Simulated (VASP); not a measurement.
# TiTeSe (P3m1) in VASP: single point with r2SCAN+U

Aim: the single point of TiTeSe with r2SCAN+U.

Program: VASP 6.6.1. These are calculated values, not measurements. Logs are shortened: lines on timing, memory, paths and dates and some standing lists are left out, and cuts for length are marked.

## Step 1: The cell of the first run

Symmetry: P3m1, No. 156, trigonal system. Conventional cell: a = 3.685 Å, b = 3.685 Å, c = 6.635 Å, α = 90.00°, β = 90.00°, γ = 120.00°. Ti (site symmetry 3m) has 3 Se at 2.54 Å and 3 Te at 2.79 Å within 3.4 Å. Te (site symmetry 3m) has 3 Ti at 2.79 Å and 6 Te at 3.69 Å and 6 Se at 3.84 to 4.04 Å within 4.1 Å. Within 3.4 Å of Se (site symmetry 3m) lie 3 Ti at 2.54 Å.

## Step 2: Single point, r2SCAN+U

Input file POSCAR:

```
TiTeSe
1.0
    3.6851280000      0.0000000000      0.0000000000
   -1.8425640000      3.1914144642      0.0000000000
    0.0000000000      0.0000000000      6.6347510000
Ti Te Se
1 1 1
Direct
    0.0000000000      0.0000000000      0.9787150000
    0.6666670000      0.3333330000      0.2516680000
    0.3333330000      0.6666670000      0.7696180000
```

Input file INCAR.step1:

```
PREC = Accurate
ENCUT = 550
ISMEAR = -1
SIGMA = 0.05
LREAL = F
LASPH = T
NELM = 200
LMAXMIX = 4
LDAU = T
LDAUTYPE = 2
LDAUL = 2 -1 -1
LDAUU = 7 0 0
LDAUJ = 0 0 0
NBANDS = 19
GGA = PE
ALGO = Normal
EDIFF = 1E-5
LWAVE = T
LCHARG = F
GGA_COMPAT = F
```

Input file INCAR.step2:

```
PREC = Accurate
ENCUT = 550
EDIFF = 1E-6
ISMEAR = -1
SIGMA = 0.05
LREAL = F
LASPH = T
NELM = 200
ALGO = Normal
ISIF = 2
LWAVE = F
LCHARG = F
LMAXMIX = 4
LDAU = T
LDAUTYPE = 2
LDAUL = 2 -1 -1
LDAUU = 7 0 0
LDAUJ = 0 0 0
LDAUPRINT = 1
METAGGA = R2SCAN
LMIXTAU = T
NBANDS = 19
ISTART = 1
GGA_COMPAT = F
```

Input file KPOINTS:

```
Automatic mesh
0
Gamma
  4 4 2
```

Potentials or basis: VASP PAW PBE potentials, release 64 (Ti_sv, Te, Se).

Run with:

```console
$ cat potpaw_PBE.64/Ti_sv/POTCAR potpaw_PBE.64/Te/POTCAR potpaw_PBE.64/Se/POTCAR > POTCAR
$ cp INCAR.step1 INCAR
$ mpirun -np 1 vasp_std > vasp.out
$ cp INCAR.step2 INCAR
$ mpirun -np 1 vasp_std > vasp.out
```

OUTCAR:

```text
PREC = Accurate
   ENCUT = 550
   EDIFF = 1E-6
   ISMEAR = -1
   LREAL = F
   LASPH = T
   NELM = 200
   ISIF = 2
   METAGGA = R2SCAN
   ISTART = 1

 ion  position               nearest neighbor table
   1  0.000  0.000  0.979-   3 2.54   3 2.54   3 2.54   2 2.79   2 2.79   2 2.79
   2  0.667  0.333  0.252-   1 2.79   1 2.79   1 2.79
   3  0.333  0.667  0.770-   1 2.54   1 2.54   1 2.54

  LATTYP: Found a hexagonal cell.
 ALAT       =     3.6851280000
 C/A-ratio  =     1.8004126315

  Lattice vectors:

 A1 = (   3.6851280000,   0.0000000000,   0.0000000000)
 A2 = (  -1.8425640000,   3.1914144642,   0.0000000000)
 A3 = (   0.0000000000,   0.0000000000,   6.6347510000)

Analysis of symmetry for initial positions (statically):
=====================================================================
 Subroutine PRICEL returns:
 Original cell was already a primitive cell.

 Routine SETGRP: Setting up the symmetry group for a
 hexagonal supercell.

 Subroutine GETGRP returns: Found  6 space group operations
 (whereof  6 operations were pure point group operations)
 out of a pool of 24 trial point group operations.

The static configuration has the point symmetry C_3v.

Analysis of symmetry for dynamics (positions and initial velocities):
=====================================================================
 Subroutine PRICEL returns:
 Original cell was already a primitive cell.

 Routine SETGRP: Setting up the symmetry group for a
 hexagonal supercell.

 Subroutine GETGRP returns: Found  6 space group operations
 (whereof  6 operations were pure point group operations)
 out of a pool of 24 trial point group operations.

The dynamic configuration has the point symmetry C_3v.

 Subroutine INISYM returns: Found  6 space group operations
 (whereof  6 operations are pure point group operations),
 and found     1 'primitive' translations

----------------------------------------------------------------------------------------

                                     Primitive cell

  volume of cell :      78.0298

  direct lattice vectors                    reciprocal lattice vectors
     3.685128000  0.000000000  0.000000000     0.271360995  0.156670343  0.000000000
    -1.842564000  3.191414464  0.000000000     0.000000000  0.313340687  0.000000000
     0.000000000  0.000000000  6.634751000     0.000000000  0.000000000  0.150721557

  length of vectors
     3.685128000  3.685128000  6.634751000     0.313340687  0.313340687  0.150721557

  position of ions in fractional coordinates (direct lattice)
     0.000000000  0.000000000  0.978715000
     0.666667000  0.333333000  0.251668000
     0.333333000  0.666667000  0.769618000

  ion indices of the primitive-cell ions
   primitive index   ion index
                 1           1
                 2           2
                 3           3

----------------------------------------------------------------------------------------

 KPOINTS: Automatic mesh

Automatic generation of k-mesh.
 Grid dimensions read from file:
 generate k-points for:    4    4    2

 Generating k-lattice:

  Cartesian coordinates                     Fractional coordinates (reciprocal lattice)
     0.067840249  0.039167586  0.000000000     0.250000000 -0.000000000  0.000000000
     0.000000000  0.078335172  0.000000000     0.000000000  0.250000000  0.000000000
     0.000000000  0.000000000  0.075360778     0.000000000  0.000000000  0.500000000

  Length of vectors
     0.078335172  0.078335172  0.075360778

  Shift w.r.t. Gamma in fractional coordinates (k-lattice)
     0.000000000  0.000000000  0.000000000

 Subroutine IBZKPT returns following result:
 ===========================================

 Found      8 irreducible k-points:

 Following reciprocal coordinates:
            Coordinates               Weight
  0.000000  0.000000  0.000000      1.000000
  0.250000 -0.000000  0.000000      6.000000
  0.500000 -0.000000  0.000000      3.000000
  0.250000  0.250000  0.000000      6.000000
  0.000000  0.000000  0.500000      1.000000
  0.250000 -0.000000  0.500000      6.000000
  0.500000 -0.000000  0.500000      3.000000
  0.250000  0.250000  0.500000      6.000000
   k-points           NKPTS =      8   k-points in BZ     NKDIM =      8   number of bands    NBANDS=     19
   number of dos      NEDOS =    301   number of ions     NIONS =      3
   total plane-waves  NPLWV =  42336
   dimension x,y,z NGX =    28 NGY =   28 NGZ =   54
   dimension x,y,z NGXF=    56 NGYF=   56 NGZF=  108
   ions per type =               1   1   1
   NGX,Y,Z   is equivalent  to a cutoff of  12.63, 12.63, 13.53 a.u.
   NGXF,Y,Z  is equivalent  to a cutoff of  25.26, 25.26, 27.06 a.u.
 SYSTEM =  unknown system
   PREC   = accura    normal or accurate (medium, high low for compatibility)
   ISTART =      1    job   : 0-new  1-cont  2-samecut
   ICHARG =      0    charge: 1-file 2-atom 10-const
   ISPIN  =      1    spin polarized calculation?
   LNONCOLLINEAR =      F non collinear calculations
   LSORBIT =      F    spin-orbit coupling
   LASPH  =      T    aspherical Exc in radial PAW
   ENCUT  =  550.0 eV  40.42 Ry    6.36 a.u.   7.05  7.05 12.69*2*pi/ulx,y,z
   NELM   =    200;   NELMIN=  2; NELMDL=  0     # of ELM steps
   EDIFF  = 0.1E-05   stopping-criterion for ELM
   LREAL  =      F    real-space projection
   EDIFFG = 0.1E-04   stopping-criterion for IOM
   NSW    =      0    number of steps for IOM
   IBRION =     -1    ionic relax: 0-MD 1-quasi-New 2-CG
   NFREE  =      0    steps in history (QN), initial steepest desc. (CG)
   ISIF   =      2    stress and relaxation
   ISYM   =      2    0-nonsym 1-usesym 2-fastsym
   POTIM  = 0.5000    time-step for ionic-motion
   TEBEG  =    0.0;   TEEND  =   0.0 temperature during run
   PSTRESS=    0.0 pullay stress
   NELECT =      24.0000    total number of electrons
   NUPDOWN=      -1.0000    fix difference up-down
   EMIN   =  10.00;   EMAX   =-10.00  energy-range for DOS
   EFERMI =   0.00;   METHOD = LEGACY
   ISMEAR =    -1;   SIGMA  =   0.05  broadening in eV -4-tet -1-fermi 0-gaus
   EFERMI_NEDOS =   21; number of points for ismear=-14 and -15
   IALGO  =     38    algorithm
   IMIX   =      4    mixing-type and parameters
     AMIX     =   0.40;   BMIX     =  1.00
     AMIX_MAG =   1.60;   BMIX_MAG =  1.00
  volume/ion in A,a.u.               =      26.01       175.52
  Fermi-wavevector in a.u.,A,eV,Ry     =   1.105075  2.088289 16.615310  1.221191
  Thomas-Fermi vector in A             =   2.241557
   LORBIT       =      0    0 simple, 1 ext, 2 COOP (PROOUT), +10 PAW based schemes
 LDA+U is selected, type is set to LDAUTYPE =  2
   angular momentum for each species LDAUL =     2   -1   -1
   U (eV)           for each species LDAUU =   7.0  0.0  0.0
   J (eV)           for each species LDAUJ =   0.0  0.0  0.0
   METAGGA = R2SCAN    functional components
   LHFCALC =     F    Hartree Fock is set to
   AEXX    =    0.0000 exact exchange contribution
   IVDW    =     0    specifies the selected vdW correction
   LEPSILON=     F    determine dielectric tensor
   LRPA    =     F    only Hartree local field effects (RPA)
 non-spin polarized calculation
  energy-cutoff  :      550.00
  volume of cell :       78.03
 maximum number of plane-waves:      2302
   NGX = 15   NGY = 15   NGZ = 25

atom =   1  type =  1  l = 2

 onsite density matrix

spin component  1

  0.1269 -0.0000 -0.0000  0.1148  0.0000
 -0.0000  0.2388  0.0000  0.0000  0.1148
 -0.0000  0.0000  0.0477 -0.0000  0.0000
  0.1148  0.0000 -0.0000  0.2388  0.0000
  0.0000  0.1148  0.0000  0.0000  0.1269

spin component  2

  0.1269 -0.0000 -0.0000  0.1148  0.0000
 -0.0000  0.2388  0.0000  0.0000  0.1148
 -0.0000  0.0000  0.0477 -0.0000  0.0000
  0.1148  0.0000 -0.0000  0.2388  0.0000
  0.0000  0.1148  0.0000  0.0000  0.1269

 occupancies and eigenvectors

  o =  0.0477  v =  0.0000  0.0000  1.0000  0.0000 -0.0000  0.0000  0.0000  0.0000  0.0000  0.0000      0.0000  0.0000  0.0000  0.0000  0.0000  0.0000  0.0000  0.0000  0.0000  0.0000
  o =  0.0477  v =  0.0000  0.0000  0.0000  0.0000  0.0000  0.0000  0.0000  1.0000  0.0000 -0.0000      0.0000  0.0000  0.0000  0.0000  0.0000  0.0000  0.0000  0.0000  0.0000  0.0000
  o =  0.0551  v =  0.0000  0.0000  0.0000  0.0000  0.0000 -0.8480  0.0000 -0.0000  0.5300  0.0000      0.0000  0.0000  0.0000  0.0000  0.0000  0.0000  0.0000  0.0000  0.0000  0.0000
  o =  0.0551  v = -0.8480  0.0000 -0.0000  0.5300  0.0000  0.0000  0.0000  0.0000  0.0000  0.0000      0.0000  0.0000  0.0000  0.0000  0.0000  0.0000  0.0000  0.0000  0.0000  0.0000
  o =  0.0551  v =  0.0000  0.0000  0.0000  0.0000  0.0000  0.0000 -0.5300  0.0000 -0.0000  0.8480      0.0000  0.0000  0.0000  0.0000  0.0000  0.0000  0.0000  0.0000  0.0000  0.0000
  o =  0.0551  v =  0.0000 -0.5300  0.0000 -0.0000  0.8480  0.0000  0.0000  0.0000  0.0000  0.0000      0.0000  0.0000  0.0000  0.0000  0.0000  0.0000  0.0000  0.0000  0.0000  0.0000
  o =  0.3106  v =  0.5300  0.0000 -0.0000  0.8480  0.0000  0.0000  0.0000  0.0000  0.0000  0.0000      0.0000  0.0000  0.0000  0.0000  0.0000  0.0000  0.0000  0.0000  0.0000  0.0000
  o =  0.3106  v =  0.0000  0.0000  0.0000  0.0000  0.0000  0.5300  0.0000 -0.0000  0.8480  0.0000      0.0000  0.0000  0.0000  0.0000  0.0000  0.0000  0.0000  0.0000  0.0000  0.0000
  o =  0.3106  v =  0.0000  0.8480  0.0000 -0.0000  0.5300  0.0000  0.0000  0.0000  0.0000  0.0000      0.0000  0.0000  0.0000  0.0000  0.0000  0.0000  0.0000  0.0000  0.0000  0.0000
  o =  0.3106  v =  0.0000  0.0000  0.0000  0.0000  0.0000  0.0000  0.8480  0.0000 -0.0000  0.5300      0.0000  0.0000  0.0000  0.0000  0.0000  0.0000  0.0000  0.0000  0.0000  0.0000

 number of electron      24.0000004 magnetization

 Free energy of the ion-electron system (eV)
  ---------------------------------------------------
  ext. energy  EPLUGINS =         0.00000000
  ---------------------------------------------------
  free energy    TOTEN  =       -51.28812911 eV

  energy without entropy =      -51.27854102  energy(sigma->0) =      -51.28333507

 E-fermi :   6.0682     XC(G=0):  -9.9688

 val. band max:        6.0081474212   @ k =   0.0000   0.0000   0.0000
 cond. band min:       6.1547214670   @ k =   0.5000  -0.0000   0.5000
 fundamental gap:      0.1465740458
 Fermi energy:         6.0681990681

 k-point     1 :       0.0000    0.0000    0.0000
  band No.  band energies     occupation
      1     -56.6281      2.00000
      2     -31.7480      2.00000
      3     -31.7480      2.00000
      4     -31.7061      2.00000
      5      -8.8599      2.00000
      6      -6.6805      2.00000
[... 11 lines left out ...]
     18      10.2832      0.00000
     19      12.0285      0.00000

 k-point     2 :       0.2500   -0.0000    0.0000
  band No.  band energies     occupation
      1     -56.6261      2.00000
      2     -31.7740      2.00000
      3     -31.7540      2.00000
      4     -31.7005      2.00000
      5      -8.4017      2.00000
      6      -6.1956      2.00000
[... 11 lines left out ...]
     18      11.6431      0.00000
     19      12.4867      0.00000

 k-point     3 :       0.5000   -0.0000    0.0000
  band No.  band energies     occupation
      1     -56.6241      2.00000
      2     -31.7998      2.00000
      3     -31.7600      2.00000
      4     -31.6950      2.00000
      5      -7.8909      2.00000
      6      -5.4596      2.00000
[... 11 lines left out ...]
     18      11.0448      0.00000
     19      11.3002      0.00000

 k-point     4 :       0.2500    0.2500    0.0000
  band No.  band energies     occupation
      1     -56.6241      2.00000
      2     -31.7900      2.00000
      3     -31.7698      2.00000
      4     -31.6950      2.00000
      5      -7.9054      2.00000
      6      -5.4718      2.00000
[... 11 lines left out ...]
     18      10.8589      0.00000
     19      13.1977      0.00000

 k-point     5 :       0.0000    0.0000    0.5000
  band No.  band energies     occupation
      1     -56.6281      2.00000
      2     -31.7480      2.00000
      3     -31.7480      2.00000
      4     -31.7061      2.00000
      5      -8.7802      2.00000
      6      -6.8776      2.00000
[... 11 lines left out ...]
     18      10.9278      0.00000
     19      13.2372      0.00000

 k-point     6 :       0.2500   -0.0000    0.5000
  band No.  band energies     occupation
      1     -56.6261      2.00000
      2     -31.7740      2.00000
      3     -31.7540      2.00000
      4     -31.7005      2.00000
      5      -8.3566      2.00000
      6      -6.3059      2.00000
[... 11 lines left out ...]
     18      11.5631      0.00000
     19      12.4498      0.00000

 k-point     7 :       0.5000   -0.0000    0.5000
  band No.  band energies     occupation
      1     -56.6241      2.00000
      2     -31.7998      2.00000
      3     -31.7600      2.00000
      4     -31.6950      2.00000
      5      -7.8879      2.00000
      6      -5.4482      2.00000
[... 11 lines left out ...]
     18       9.9502      0.00000
     19      10.7221      0.00000

 k-point     8 :       0.2500    0.2500    0.5000
  band No.  band energies     occupation
      1     -56.6241      2.00000
      2     -31.7900      2.00000
      3     -31.7698      2.00000
      4     -31.6950      2.00000
      5      -7.8969      2.00000
      6      -5.4833      2.00000
[... 11 lines left out ...]
     18      11.4993      0.00000
     19      12.1650      0.00000

------------------------ aborting loop because EDIFF is reached ----------------------------------------

  FORCE on cell =-STRESS in cart. coord.  units (eV):
  Direction    XX          YY          ZZ          XY          YZ          ZX
  --------------------------------------------------------------------------------------
  -------------------------------------------------------------------------------------
  Total        3.3385263      3.3385263      1.4754066      0.0000000      0.0000000      0.0000000
  in kB       68.5496074     68.5496074     30.2943685      0.0000000      0.0000000      0.0000000
  external PRESSURE =      55.7978611 kB  Pullay stress =       0.0000000 kB

 VOLUME and BASIS-vectors are now :
 -----------------------------------------------------------------------------
  energy-cutoff  :      550.00
  volume of cell :       78.03
      direct lattice vectors                 reciprocal lattice vectors
     3.685128000  0.000000000  0.000000000     0.271360995  0.156670343  0.000000000
    -1.842564000  3.191414464  0.000000000     0.000000000  0.313340687  0.000000000
     0.000000000  0.000000000  6.634751000     0.000000000  0.000000000  0.150721557

 POSITION                                       TOTAL-FORCE (eV/Angst)
 -----------------------------------------------------------------------------------
      0.00000      0.00000      6.49353        -0.000000     -0.000000      0.712223
      1.84257      1.06380      1.66975         0.000000     -0.000000      0.069943
     -0.00000      2.12761      5.10622         0.000000      0.000000     -0.782166
 -----------------------------------------------------------------------------------
    total drift:                                0.000121     -0.000070      0.000404

  FREE ENERGIE OF THE ION-ELECTRON SYSTEM (eV)
  ---------------------------------------------------
  free  energy   TOTEN  =       -51.2881291132 eV

  energy  without entropy=      -51.2785410192  energy(sigma->0) =      -51.28333507
```

Wall time 2 min (1 thread of Intel Xeon 8481C, shared host); peak memory 0.22 GiB.

What came out:

```yaml
Free_energy: -51.2881 eV
Pressure: 5.6 GPa
Largest_force: 0.782 eV/Å
Band_gap_on_the_k_mesh: 0.15 eV (least direct gap 0.67 eV)
```

Forces in eV/Å, atoms in the order of the input:
```
Ti   0.000  0.000  0.712
Te   0.000  0.000  0.070
Se   0.000  0.000 -0.782
```

Eigenvalues of the final occupation matrices:
| site | spin | trace | eigenvalues |
| --- | --- | --- | --- |
| site 1 d | 1 | 0.78 | 0.05 0.06 0.06 0.31 0.31 |
| site 1 d | 2 | 0.78 | 0.05 0.06 0.06 0.31 0.31 |

Caveat: the k points lie up to 0.49 Å⁻¹ apart; the PAW data sets were made with another functional, which shifts forces and pressure a little; spin-orbit coupling is left out, which moves the levels of the heavy elements. A k mesh can miss the band edges.
